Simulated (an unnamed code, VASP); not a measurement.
# AgO in two plane-wave programs

Aim: how closely do two programs agree when they are given the same cell, functional and k mesh? The cell is taken from a series of runs on this material, whose earlier steps may have relaxed, scaled, displaced or heated it; both programs get it as it stands.

Program: the unnamed code. Level of theory: plane waves, with VASP 6.6.1 beside it; PBE. Results are calculated unless marked as measured.

**1. The structure**

Symmetry: F-43m, No. 216, cubic system. Conventional cell: a = 5.046 Å, b = 5.046 Å, c = 5.046 Å, α = 90.00°, β = 90.00°, γ = 90.00°. Ag has 4 O at 2.18 Å nearest. Nearest to O lie 4 Ag at 2.18 Å. Farther neighbours and most contacts between anions are not listed.

**2. The unnamed code: zone-centre phonons, PBE**

The unnamed code runs on its default PAW (the set named soft_2) files.

Second derivatives magnify differences that forces hide, and they need a tight electronic threshold.

input.yaml reads:

```yaml
crystal:
  lattice:
    - [0.0, 2.5228402806, 2.5228402806]
    - [2.5228402806, 0.0, 2.5228402806]
    - [2.5228402806, 2.5228402806, 0.0]
  atoms:
    - { symbol: Ag, position: [0.0, 0.0, 0.0] }
    - { symbol: O, position: [0.25, 0.25, 0.25] }
kpoints:
  mp_grid: { grid: [12, 12, 12] }
hamiltonian:
  xc: pbe
scf:
  occupations: { method: methfessel_paxton, width: 0.15 }
output:
  eigenvalues: true
phonons:
  method: dfpt
  qmesh: [2, 2, 2]
  temperatures: { t_max: 1000, t_step: 50 }
  qpath:
    path:
      - [[0.0, 0.0, 0.0], [-0.5, -0.5, 0.0], [-0.375, -0.375, 0.25]]
      - [[-0.375, 0.0, 0.375], [0.0, 0.0, 0.0], [0.0, 0.0, 0.5], [-0.5, -0.25, 0.25], [-0.5, -0.5, 0.0]]
    npoints: 10
```

Started as:

```
dft run input.yaml --threads 4 --pin off --max-ram 7168MiB --backend cpu --events-out ev --progress --plain --runs-dir out
```

Numbers of over 12 decimals in the logs are rounded to 6 here.

Output:

```text
Engine: dft, aarch64-unknown-linux-gnu
Pseudopotentials: kind: paw
Pseudopotential: Ag, paw, valence charge 19, recommended cutoff 420 eV (normal), Ag.paw
Pseudopotential: O, paw, valence charge 6, recommended cutoff 420 eV (normal), O.paw
Functional definition: PBE
  parameter kappa = 0.804
  parameter beta = 0.066725
  exchange = pbe_x(kappa = kappa, mu = beta*pi^2/3)
  correlation = pbe_c(beta = beta)
Crystal: 2 atoms, lattice volume = 32.114 Å³
Basis set: ecut = 420 eV, 609 PW (Γ), exchange–correlation on 48×48×48 points (8 copies of the dense FFT grid, shifted against one another)
Bands: 17, of which v1, the nominal top of the filled ones, is band 13 counted from 1 (12 counted from 0)
Symmetry: 24 space group operations
k-points: 72 of 1728 (time reversal used)
Non-local potential: Ag, projectors of the file, l = 0: 3, l = 1: 2, l = 2: 2, l = 3: 1
Non-local potential: O, projectors of the file, l = 0: 2, l = 1: 2, l = 2: 1
PAW form: soft (Blöchl's): semilocal exchange-correlation on the pseudo side does not see the compensation charge
PAW one-centre angular grid: Ag, 590 points (default); XC on 64 Gauss nodes
PAW one-centre angular grid: O, 110 points (default); XC on 64 Gauss nodes
Initial density: superposition of atomic densities (neutral atoms: chi_scale 0, normalization atom), corrected by the library's trained network
Initial wavefunctions: pseudopotential atomic-orbital guess
Functional: x = pbe(κ = 0.804, μ = 0.219515), c = pbe(β = 0.066725)
SCF iter   1: F=—  HF=-8155.076194 eV  |F-HF|=—  |Δ(HF+E_count)|=         —  Δρ=1.45e-3  dr2=3.40e-4  ethr=1.77e-3  ⟨swp⟩=4.9  Hψ=5247  notcnv=0
preconditioner: auto → LDOS  [metal: Δε(μ)=0.012 eV  Ē_g=13.044 eV  σ=0.150 eV  W_gap=0.07  n_scr=14 (ndim 8)  ℏωp=27.0 eV  f_vac=0.122  D(μ)=2.71/eV (n_scr^D=26)  β→1.0]
SCF iter   2: F=—  HF=-8155.077398 eV  |F-HF|=—  |Δ(HF+E_count)|=   1.20e-3  S|Δr|=    0.00e0  Δρ=5.06e-4  dr2=6.52e-5  ethr=1.36e-6  ⟨swp⟩=3.0  Hψ=3282  notcnv=0
SCF iter   3: F=—  HF=-8155.077406 eV  |F-HF|=—  |Δ(HF+E_count)|=   7.46e-6  S|Δr|=    0.00e0  Δρ=2.94e-4  dr2=2.77e-5  ethr=2.61e-7  ⟨swp⟩=2.1  Hψ=2018  notcnv=0
SCF iter   4: F=—  HF=-8155.077403 eV  |F-HF|=—  |Δ(HF+E_count)|=   2.84e-6  S|Δr|=    0.00e0  Δρ=1.61e-4  dr2=1.05e-5  ethr=1.11e-7  ⟨swp⟩=2.0  Hψ=1755  notcnv=0
SCF iter   5: F=—  HF=-8155.077399 eV  |F-HF|=—  |Δ(HF+E_count)|=   4.31e-6  S|Δr|=    0.00e0  Δρ=7.69e-5  dr2=2.17e-6  ethr=4.21e-8  ⟨swp⟩=1.0  Hψ=1224  notcnv=0
SCF iter   6: F=—  HF=-8155.077395 eV  |F-HF|=—  |Δ(HF+E_count)|=   4.11e-6  S|Δr|=    0.00e0  Δρ=1.61e-5  dr2=9.76e-8  ethr=8.66e-9  ⟨swp⟩=1.0  Hψ=1224  notcnv=0
SCF iter   7: F=—  HF=-8155.077395 eV  |F-HF|=—  |Δ(HF+E_count)|=   1.35e-8  S|Δr|=    0.00e0  Δρ=8.25e-7  dr2=2.75e-10  ethr=3.90e-10  ⟨swp⟩=2.1  Hψ=1480  notcnv=0
SCF iter   8: F=-8155.077395 eV  HF=-8155.077395 eV  |F-HF|=2.73e-12  |Δ(HF+E_count)|=  1.16e-10  S|Δr|=    0.00e0  Δρ=9.77e-8  dr2=1.02e-12  ethr=1.00e-12  ⟨swp⟩=4.1  Hψ=5813  notcnv=0
SCF 1 converged in 8 iterations: F = -8155.077395 eV  dr2 = 1.02e-12
  greatest PAW one-centre occupation: 1.000 electrons in one spin orbital (limit 2), on the Ag atom at site 0 (counted from 0), in its partial waves of l = 0
phonons: the bands overlap, so this run is a metal and interpolates without the dipole-dipole term. If the crystal is really an insulator or semiconductor, its LO-TO splitting is missing
NSCF: frozen V_eff on 72 k-points
NSCF: frozen V_eff on 163 k-points
DFPT response loops at q = (0, 0, 0) (fractional): preconditioner auto → Kerker (q_TF=auto, 2.617 Å⁻¹) (partly filled bands, converged f_vac=0.120); β = 1.00, the filter's whole step (`scf.mixing.beta` (0.50) is not read by the response loops under this deck's `scf.mixing.preconditioner`; to damp them name `kerker` or `kerker_dos`, under which they read `scf.mixing.beta`, and type it under 1.00, their step now; both keys bind the ground state too); Broyden in place of MSR1
NSCF: frozen V_eff on 952 k-points
DFPT response loops at q = (0, 0, -0.5) (fractional): mixed as the last ones told, above
NSCF: frozen V_eff on 560 k-points
DFPT response loops at q = (0, -0.5, -0.5) (fractional): mixed as the last ones told, above
SCF converged after 8 iterations
Stability not checked: this state was not tested for a lower state beside it, because cold or Methfessel-Paxton smearing, or corrected tetrahedra, fill the levels in a way that the test cannot read (fill_not_monotonic; see scf.lower_state_search)
Free energy (F): -8155.077395 eV
Harris-Foulkes:  -8155.077395 eV  (|F-HF|=2.73e-12)
Internal energy: -8155.076130 eV  (E = F + TS)
E sigma→0 (E₀):  -8155.077078 eV
Entropy (-TS):   -0.001265 eV (-0.632 meV/atom)
Fermi energy:    8.725662 eV
--- Per-component energies (eV) ---
  E_band       = -366.287722
  E_kinetic    = 696.277538
  E_local      = -3194.732759  (includes V_loc(G=0)·N_el)
  E_nonlocal   = 130.155378
  E_hartree    = 1386.340990
  E_xc         = -255.783320
  E_vxc        = -325.149293  (∫ρ·V_xc dr)
  E_paw        = -4059.154665  (= ΣΔE_a)
  E_vpaw       = -445.523167  (= ΣTr[D̂ρ^β])
  E_aug_tail   = 0.002593  (compensation charges beyond the density's cutoff)
  E_ewald      = -2858.181886
  E_smearing   = -0.001265  (= −TS)
  E_closure    = -0.000000  (closes the sum)
  Σ components = -8155.077395   (vs F -8155.077395, Δ=0.00e0)
--- Band table (eV; the first three rows and the last of 72) ---
  k-point 0: bands = [... 9 lower, 5.9061, 9.2129, 9.4810, 9.4810, 9.4810, 22.2450, 22.2450, 22.2450]
  k-point 1: bands = [... 9 lower, 5.8990, 8.9530, 9.4423, 9.4423, 9.8129, 21.5196, 22.2890, 22.2890]
  k-point 2: bands = [... 9 lower, 5.8890, 8.4859, 9.3300, 9.3300, 10.4722, 20.0650, 22.3684, 22.3684]
  k-point 71: bands = [... 9 lower, 6.5419, 6.5503, 6.6509, 8.1411, 16.2371, 17.0102, 18.6826, 19.0607]
--- Phonons (Γ-DFPT): 2 representative perturbations + reference (Σ response iterations 8) ---
  ASR residual: 6.689e-5 → 0.000e0 eV/Å²; symmetrization residual: 1.974e-6 eV/Å²
  ASR residual per site (eV/Å²): 6.69e-5 3.79e-5
  Γ frequencies (cm⁻¹): 0.00 0.00 0.00 160.68 160.68 160.68
--- Phonons (arbitrary-q DFPT): 3 irreducible q on the 2×2×2 mesh ---
  q = [0.0000, 0.0000, 0.0000] (star 1, of the zone-centre solve; hermiticity 2.98e-6, symmetrization 5.07e-12): -0.00 0.00 0.00 160.68 160.68 160.68
  q = [0.0000, 0.0000, -0.5000] (star 4, 2 solved perturbations on 476 of 1728 k-point pairs; hermiticity 4.43e-4, symmetrization 1.87e-4): -23.29 -23.29 127.51 261.23 261.23 341.30
  q = [0.0000, -0.5000, -0.5000] (star 3, 4 solved perturbations in 886 linear systems a pass and spin channel, the states on 280 of 1728 k-point pairs; hermiticity 1.12e-6, symmetrization 1.69e-7): -38.25 -38.25 138.50 195.78 303.80 303.80
  sum rule: each row above includes the acoustic sum rule's correction from the zone centre's row sums; it moved no ω² by more than (0.80 cm⁻¹)²
  mesh force constants: q→R imaginary residual 2.23e-17; ASR residual 6.689e-5 → 0.000e0 eV/Å²; symmetrization residual 2.665e-15 eV/Å²
  interpolated dispersion: 62 rows × 6 modes
  density of states and harmonic sums: on the 22×22×22 q-mesh, interpolated from the force constants of a 2×2×2 supercell (no non-analytic term)
  largest difference from the sums on the solved wave vectors: F 2.15e-1 eV, S 2.92e-4 and C_V 7.67e-5 eV/K
  zero-point energy: 0.058903 eV/cell   skipped modes (ω ≤ 0): 435, of them read as no rigid motion or as one in doubt: 432 (1.235e0 modes/cell left out, lowest -48.12 cm⁻¹)   left out of the sums: 2.06e-1 of the cell's modes: C_V's classical limit lies that fraction below 3 k_B per atom; for a crystal, a wire or a layer, F and S can be off by more, and a phonons.interpolated_qmesh denser along its periods is the remedy for the sampling
```

Elapsed: 28 s, on 4 threads of Arm Neoverse V2, shared host.

**3. VASP: zone-centre phonons, PBE**

The same cell, functional, mesh and smearing now go to VASP, with its own data sets.

Lines of VASP's logs that name or quote its potential files are left out.

INCAR reads:

```
SYSTEM = AgO
PREC = Accurate
ENCUT = 600
EDIFF = 1E-08
NELM = 120
ISMEAR = 1
SIGMA = 0.15
LREAL = .FALSE.
ALGO = Normal
GGA = PE
NBANDS = 14
LASPH = .TRUE.
LORBIT = 11
LWAVE = .FALSE.
LCHARG = .FALSE.
ISIF = 2
IBRION = 8
GGA_COMPAT = .FALSE.
KPAR = 2
```

POSCAR reads:

```
AgO
1.0
    0.0000000000      2.5228402806      2.5228402806
    2.5228402806      0.0000000000      2.5228402806
    2.5228402806      2.5228402806      0.0000000000
Ag O
1 1
Direct
    0.0000000000      0.0000000000      0.0000000000
    0.2500000000      0.2500000000      0.2500000000
```

KPOINTS reads:

```
Automatic mesh
0
Gamma
12 12 12
0 0 0
```

PAW data sets: Ag and O (PBE family, release 64).

Started as:

```
mpirun -np 2 vasp_std
```

Output:

```text
[banner, memory and clock lines left out]
running    2 mpi-ranks, on    1 nodes
 distrk:  each k-point on    1 cores,    2 groups
 distr:  one band on    1 cores,    1 groups

 POSCAR found type information on POSCAR AgO
 POSCAR found :  2 types and       2 ions
 LDA part: xc-table for (Slater+PW92), standard interpolation
 POSCAR, INCAR and KPOINTS ok, starting setup
 FFT: planning ... GRIDC
 FFT: planning ... GRID_SOFT
 FFT: planning ... GRID
 WAVECAR not read
 entering main loop
       N       E                     dE             d eps       ncg     rms          rms(c)
DAV:   1     0.102216123835E+03    0.10222E+03   -0.91863E+03  2048   0.124E+03
DAV:   2    -0.576176932910E+01   -0.10798E+03   -0.98672E+02  2346   0.272E+02
DAV:   3    -0.937639058015E+01   -0.36146E+01   -0.35899E+01  2268   0.533E+01
DAV:   4    -0.939275748889E+01   -0.16367E-01   -0.16366E-01  2190   0.387E+00
DAV:   5    -0.939288368193E+01   -0.12619E-03   -0.12619E-03  2310   0.344E-01    0.119E+01
DAV:   6    -0.790345411000E+01    0.14894E+01   -0.11550E+01  2016   0.430E+01    0.112E+01
DAV:   7    -0.729760415424E+01    0.60585E+00   -0.19120E+00  2016   0.193E+01    0.541E+00
DAV:   8    -0.730140629041E+01   -0.38021E-02   -0.36766E-01  2034   0.548E+00    0.878E-01
DAV:   9    -0.729282078494E+01    0.85855E-02   -0.13406E-02  2076   0.132E+00    0.320E-01
DAV:  10    -0.729220214761E+01    0.61864E-03   -0.45882E-03  2016   0.629E-01    0.118E-01
DAV:  11    -0.729227406008E+01   -0.71912E-04   -0.60397E-04  2106   0.322E-01    0.930E-02
DAV:  12    -0.729222061363E+01    0.53446E-04   -0.21888E-04  2040   0.222E-01    0.114E-02
DAV:  13    -0.729222068088E+01   -0.67251E-07   -0.84570E-06  2148   0.325E-02    0.278E-03
DAV:  14    -0.729222085973E+01   -0.17884E-06   -0.40961E-07  2100   0.617E-03    0.153E-03
DAV:  15    -0.729222081503E+01    0.44693E-07   -0.61228E-08  2178   0.241E-03    0.459E-04
DAV:  16    -0.729222081448E+01    0.55252E-09   -0.11567E-08  1344   0.126E-03
   1 F= -.72922208E+01 E0= -.72917862E+01  d E =-.130375E-02
 Linear response reoptimize wavefunctions to high precision
DAV:   1    -0.729222081987E+01   -0.53888E-08   -0.14524E-09  1272   0.371E-04
DAV:   2    -0.729222081991E+01   -0.40245E-10   -0.44181E-11  1032   0.688E-05
 Linear response DOF=           2
 Linear response progress:
  Degree of freedom:   1/  2
       N       E                     dE             d eps       ncg     rms          rms(c)
RMM:   1    -0.303459396105E+00   -0.30346E+00   -0.24598E-01 11769   0.402E+00
RMM:   2    -0.295868694422E+00    0.75907E-02   -0.49607E-03 11935   0.577E-01    0.167E-01
RMM:   3    -0.295605024750E+00    0.26367E-03   -0.13838E-04 13214   0.913E-02    0.103E-01
RMM:   4    -0.295505902964E+00    0.99122E-04   -0.12404E-04 13117   0.788E-02    0.358E-02
RMM:   5    -0.295443717995E+00    0.62185E-04   -0.15341E-06 13489   0.115E-02    0.612E-03
RMM:   6    -0.295431134474E+00    0.12584E-04   -0.52407E-08 13607   0.180E-03    0.116E-03
RMM:   7    -0.295426142793E+00    0.49917E-05    0.20193E-09 13398   0.103E-03    0.206E-04
RMM:   8    -0.295425367281E+00    0.77551E-06   -0.71585E-09 13803   0.250E-04    0.797E-05
RMM:   9    -0.295424963251E+00    0.40403E-06    0.33953E-09 13487   0.777E-05    0.425E-05
RMM:  10    -0.295424745595E+00    0.21766E-06    0.22816E-10 13506   0.426E-05    0.101E-05
RMM:  11    -0.295424786363E+00   -0.40768E-07   -0.75813E-10 13149   0.139E-05    0.218E-06
RMM:  12    -0.295424780807E+00    0.55569E-08   -0.15323E-09 11597   0.347E-06    0.898E-07
 first order change of Fermi-energy  -0.30988E-04
 force on displaced ion       1 direction 1 :  -1.390  -0.000  -0.000
 Linear response progress:
  Degree of freedom:   2/  2
       N       E                     dE             d eps       ncg     rms          rms(c)
RMM:   1    -0.363666284712E+00   -0.36367E+00    0.40294E-01 16453   0.426E+00
RMM:   2    -0.360629989430E+00    0.30363E-02   -0.28632E-03 11945   0.471E-01    0.186E-01
RMM:   3    -0.361542322426E+00   -0.91233E-03   -0.11540E-04 11301   0.867E-02    0.109E-01
RMM:   4    -0.362698523655E+00   -0.11562E-02   -0.88265E-05 11028   0.802E-02    0.278E-02
RMM:   5    -0.362756021989E+00   -0.57498E-04   -0.39683E-06 12383   0.182E-02    0.274E-03
RMM:   6    -0.362724523364E+00    0.31499E-04   -0.12548E-07 12670   0.350E-03    0.115E-03
RMM:   7    -0.362727798112E+00   -0.32747E-05   -0.23898E-08 12259   0.144E-03    0.251E-04
RMM:   8    -0.362727011303E+00    0.78681E-06   -0.39097E-11 12734   0.260E-04    0.111E-04
RMM:   9    -0.362726543033E+00    0.46827E-06    0.19220E-09 12530   0.126E-04    0.335E-05
RMM:  10    -0.362726424802E+00    0.11823E-06   -0.17045E-10 12367   0.627E-05    0.136E-05
RMM:  11    -0.362726485320E+00   -0.60519E-07   -0.89872E-10 12706   0.150E-05    0.173E-06
RMM:  12    -0.362726486592E+00   -0.12714E-08   -0.20229E-09 10694   0.313E-06    0.678E-07
 first order change of Fermi-energy   0.19769E-03
 force on displaced ion       2 direction 1 :  -1.389   0.000   0.000
 Linear response finished
```

Hardware: 2 MPI ranks of Intel Xeon 6975P-C (Granite Rapids), shared host.

OUTCAR, selected parts (step 3):

```text
ion  position               nearest neighbor table
   1  0.000  0.000  0.000-   2 2.18   2 2.18   2 2.18   2 2.18
   2  0.250  0.250  0.250-   1 2.18   1 2.18   1 2.18   1 2.18

  LATTYP: Found a face centered cubic cell.
 ALAT       =     5.0456805612

 Subroutine GETGRP returns: Found 24 space group operations
 (whereof 24 operations were pure point group operations)

The static configuration has the point symmetry T_d .

 Found     72 irreducible k-points:

   k-points           NKPTS =     72   k-points in BZ     NKDIM =     72   number of bands    NBANDS=     14

   dimension x,y,z NGX =    30 NGY =   30 NGZ =   30
   dimension x,y,z NGXF=    60 NGYF=   60 NGZF=   60

   ENCUT  =  600.0 eV  44.10 Ry    6.64 a.u.   7.13  7.13  7.13*2*pi/ulx,y,z

   NELECT =      17.0000    total number of electrons

 k-points in reciprocal lattice and weights: Automatic mesh
   0.00000000  0.00000000  0.00000000       0.001
   0.08333333  0.00000000  0.00000000       0.005
   0.16666667  0.00000000  0.00000000       0.005
   0.25000000  0.00000000  0.00000000       0.005
   0.33333333  0.00000000  0.00000000       0.005
   0.41666667  0.00000000  0.00000000       0.005
   0.50000000  0.00000000  0.00000000       0.002
   0.08333333  0.08333333  0.00000000       0.003
   0.16666667  0.08333333  0.00000000       0.014
[...]
-0.33333333  0.50000000  0.16666667       0.007
  -0.25000000  0.50000000  0.25000000       0.003

 average (electrostatic) potential at core
       1 -74.7089       2 -71.8089

  Total       -0.0353843     -0.0353843     -0.0353843      0.0000000      0.0000000      0.0000000
  in kB       -1.7653128     -1.7653128     -1.7653128      0.0000000      0.0000000      0.0000000
  external PRESSURE =      -1.7653128 kB  Pullay stress =       0.0000000 kB

  energy-cutoff  :      600.00
  volume of cell :       32.11
      direct lattice vectors                 reciprocal lattice vectors
     0.000000000  2.522840281  2.522840281    -0.198189320  0.198189320  0.198189320
     2.522840281  0.000000000  2.522840281     0.198189320 -0.198189320  0.198189320
     2.522840281  2.522840281  0.000000000     0.198189320  0.198189320 -0.198189320

 POSITION                                       TOTAL-FORCE (eV/Angst)
 -----------------------------------------------------------------------------------
      0.00000      0.00000      0.00000         0.000000      0.000000      0.000000
      1.26142      1.26142      1.26142        -0.000000     -0.000000     -0.000000
 -----------------------------------------------------------------------------------
    total drift:                               -0.000000     -0.000000     -0.000000

 Eigenvectors and eigenvalues of the dynamical matrix
 ----------------------------------------------------

   1 f  =    4.936206 THz    31.015094 2PiTHz  164.654093 cm-1    20.414497 meV
             X         Y         Z           dx          dy          dz
      0.000000  0.000000  0.000000    -0.332111    0.078248    0.113154
      1.261420  1.261420  1.261420     0.862113   -0.203122   -0.293731

   2 f  =    4.936206 THz    31.015094 2PiTHz  164.654093 cm-1    20.414497 meV
             X         Y         Z           dx          dy          dz
      0.000000  0.000000  0.000000     0.137535    0.181778    0.277966
      1.261420  1.261420  1.261420    -0.357020   -0.471871   -0.721561

   3 f  =    4.936206 THz    31.015094 2PiTHz  164.654093 cm-1    20.414497 meV
             X         Y         Z           dx          dy          dz
      0.000000  0.000000  0.000000     0.003287    0.300097   -0.197877
      1.261420  1.261420  1.261420    -0.008532   -0.779009    0.513662

   4 f/i=    0.000401 THz     0.002520 2PiTHz    0.013381 cm-1     0.001659 meV
             X         Y         Z           dx          dy          dz
      0.000000  0.000000  0.000000    -0.125843   -0.920647   -0.085726
      1.261420  1.261420  1.261420    -0.048478   -0.354660   -0.033024

   5 f/i=    0.000401 THz     0.002520 2PiTHz    0.013381 cm-1     0.001659 meV
             X         Y         Z           dx          dy          dz
      0.000000  0.000000  0.000000     0.924619   -0.124883   -0.016138
      1.261420  1.261420  1.261420     0.356190   -0.048109   -0.006217

   6 f/i=    0.000401 THz     0.002520 2PiTHz    0.013381 cm-1     0.001659 meV
             X         Y         Z           dx          dy          dz
      0.000000  0.000000  0.000000     0.004449   -0.087118    0.929068
      1.261420  1.261420  1.261420     0.001714   -0.033560    0.357904

 ELASTIC MODULI CONTR FROM IONIC RELAXATION (kBar)
 Direction    XX          YY          ZZ          XY          YZ          ZX
 --------------------------------------------------------------------------------
 XX          -0.0000     -0.0000     -0.0000     -0.0000     -0.0000     -0.0000
 YY          -0.0000     -0.0000     -0.0000     -0.0000     -0.0000     -0.0000
 ZZ          -0.0000     -0.0000     -0.0000     -0.0000     -0.0000     -0.0000
 XY          -0.0000     -0.0000     -0.0000   -323.6203      0.0000      0.0000
 YZ          -0.0000     -0.0000     -0.0000      0.0000   -323.6203      0.0000
 ZX          -0.0000     -0.0000     -0.0000      0.0000      0.0000   -323.6203
 --------------------------------------------------------------------------------
```

**4. Differences**

Known differences besides the potentials themselves: VASP's run holds the zone centre alone; the data sets hold 25 valence electrons in the unnamed code (on its default PAW (the set named soft_2) files) and 17 in VASP; the cutoff is 420 eV in the unnamed code and 600 eV in VASP. Total energies have different zeros and are not compared.

Compared:

| quantity | unnamed code | VASP | difference |
| --- | --- | --- | --- |
| optical mode 1 to 3 (cm⁻¹) | 160.7 | 164.7 | -2.41 % |

Modes are paired by rising frequency, not by their patterns, so a pair may set unlike modes beside each other; they are those without the splitting of longitudinal modes.

**5. Outcome**

```json
{
 "r.m.s. difference of the optical zone-centre modes, each program's sorted by frequency (zone-centre phonons, PBE)": "4.0 cm⁻¹",
 "difference in optical mode 1 to 3 (zone-centre phonons, PBE)": "-2.4 %"
}
```

The r.m.s. difference of the optical zone-centre modes, each program's sorted by frequency is 4.0 cm⁻¹ (zone-centre phonons, PBE). The data sets hold unlike numbers of valence electrons (25 in the unnamed code and 17 in VASP), so part of the differences may come from the potentials. Among the rows given in per cent, the largest difference of the zone-centre phonons, PBE pair is in optical mode 1 to 3, -2.4 %. Such differences can come from data sets, numerical settings and the points named under the comparisons, not from the functional's error against experiment.

[Lines on the potential files, build, host, timing and source positions are cut from VASP's logs without a mark.]

[Logs are printed without paths, hosts, clocks, repeated set-up lines and the standing remarks that a program may print on its own settings, such as how far it seeks lower states.]

[Hosts, paths, dates, database ids (printed as entryN), source tags and the programs' standing remarks are cut or masked in the printed files.]

[VASP runs that did not converge can be left out without a line of their own.]
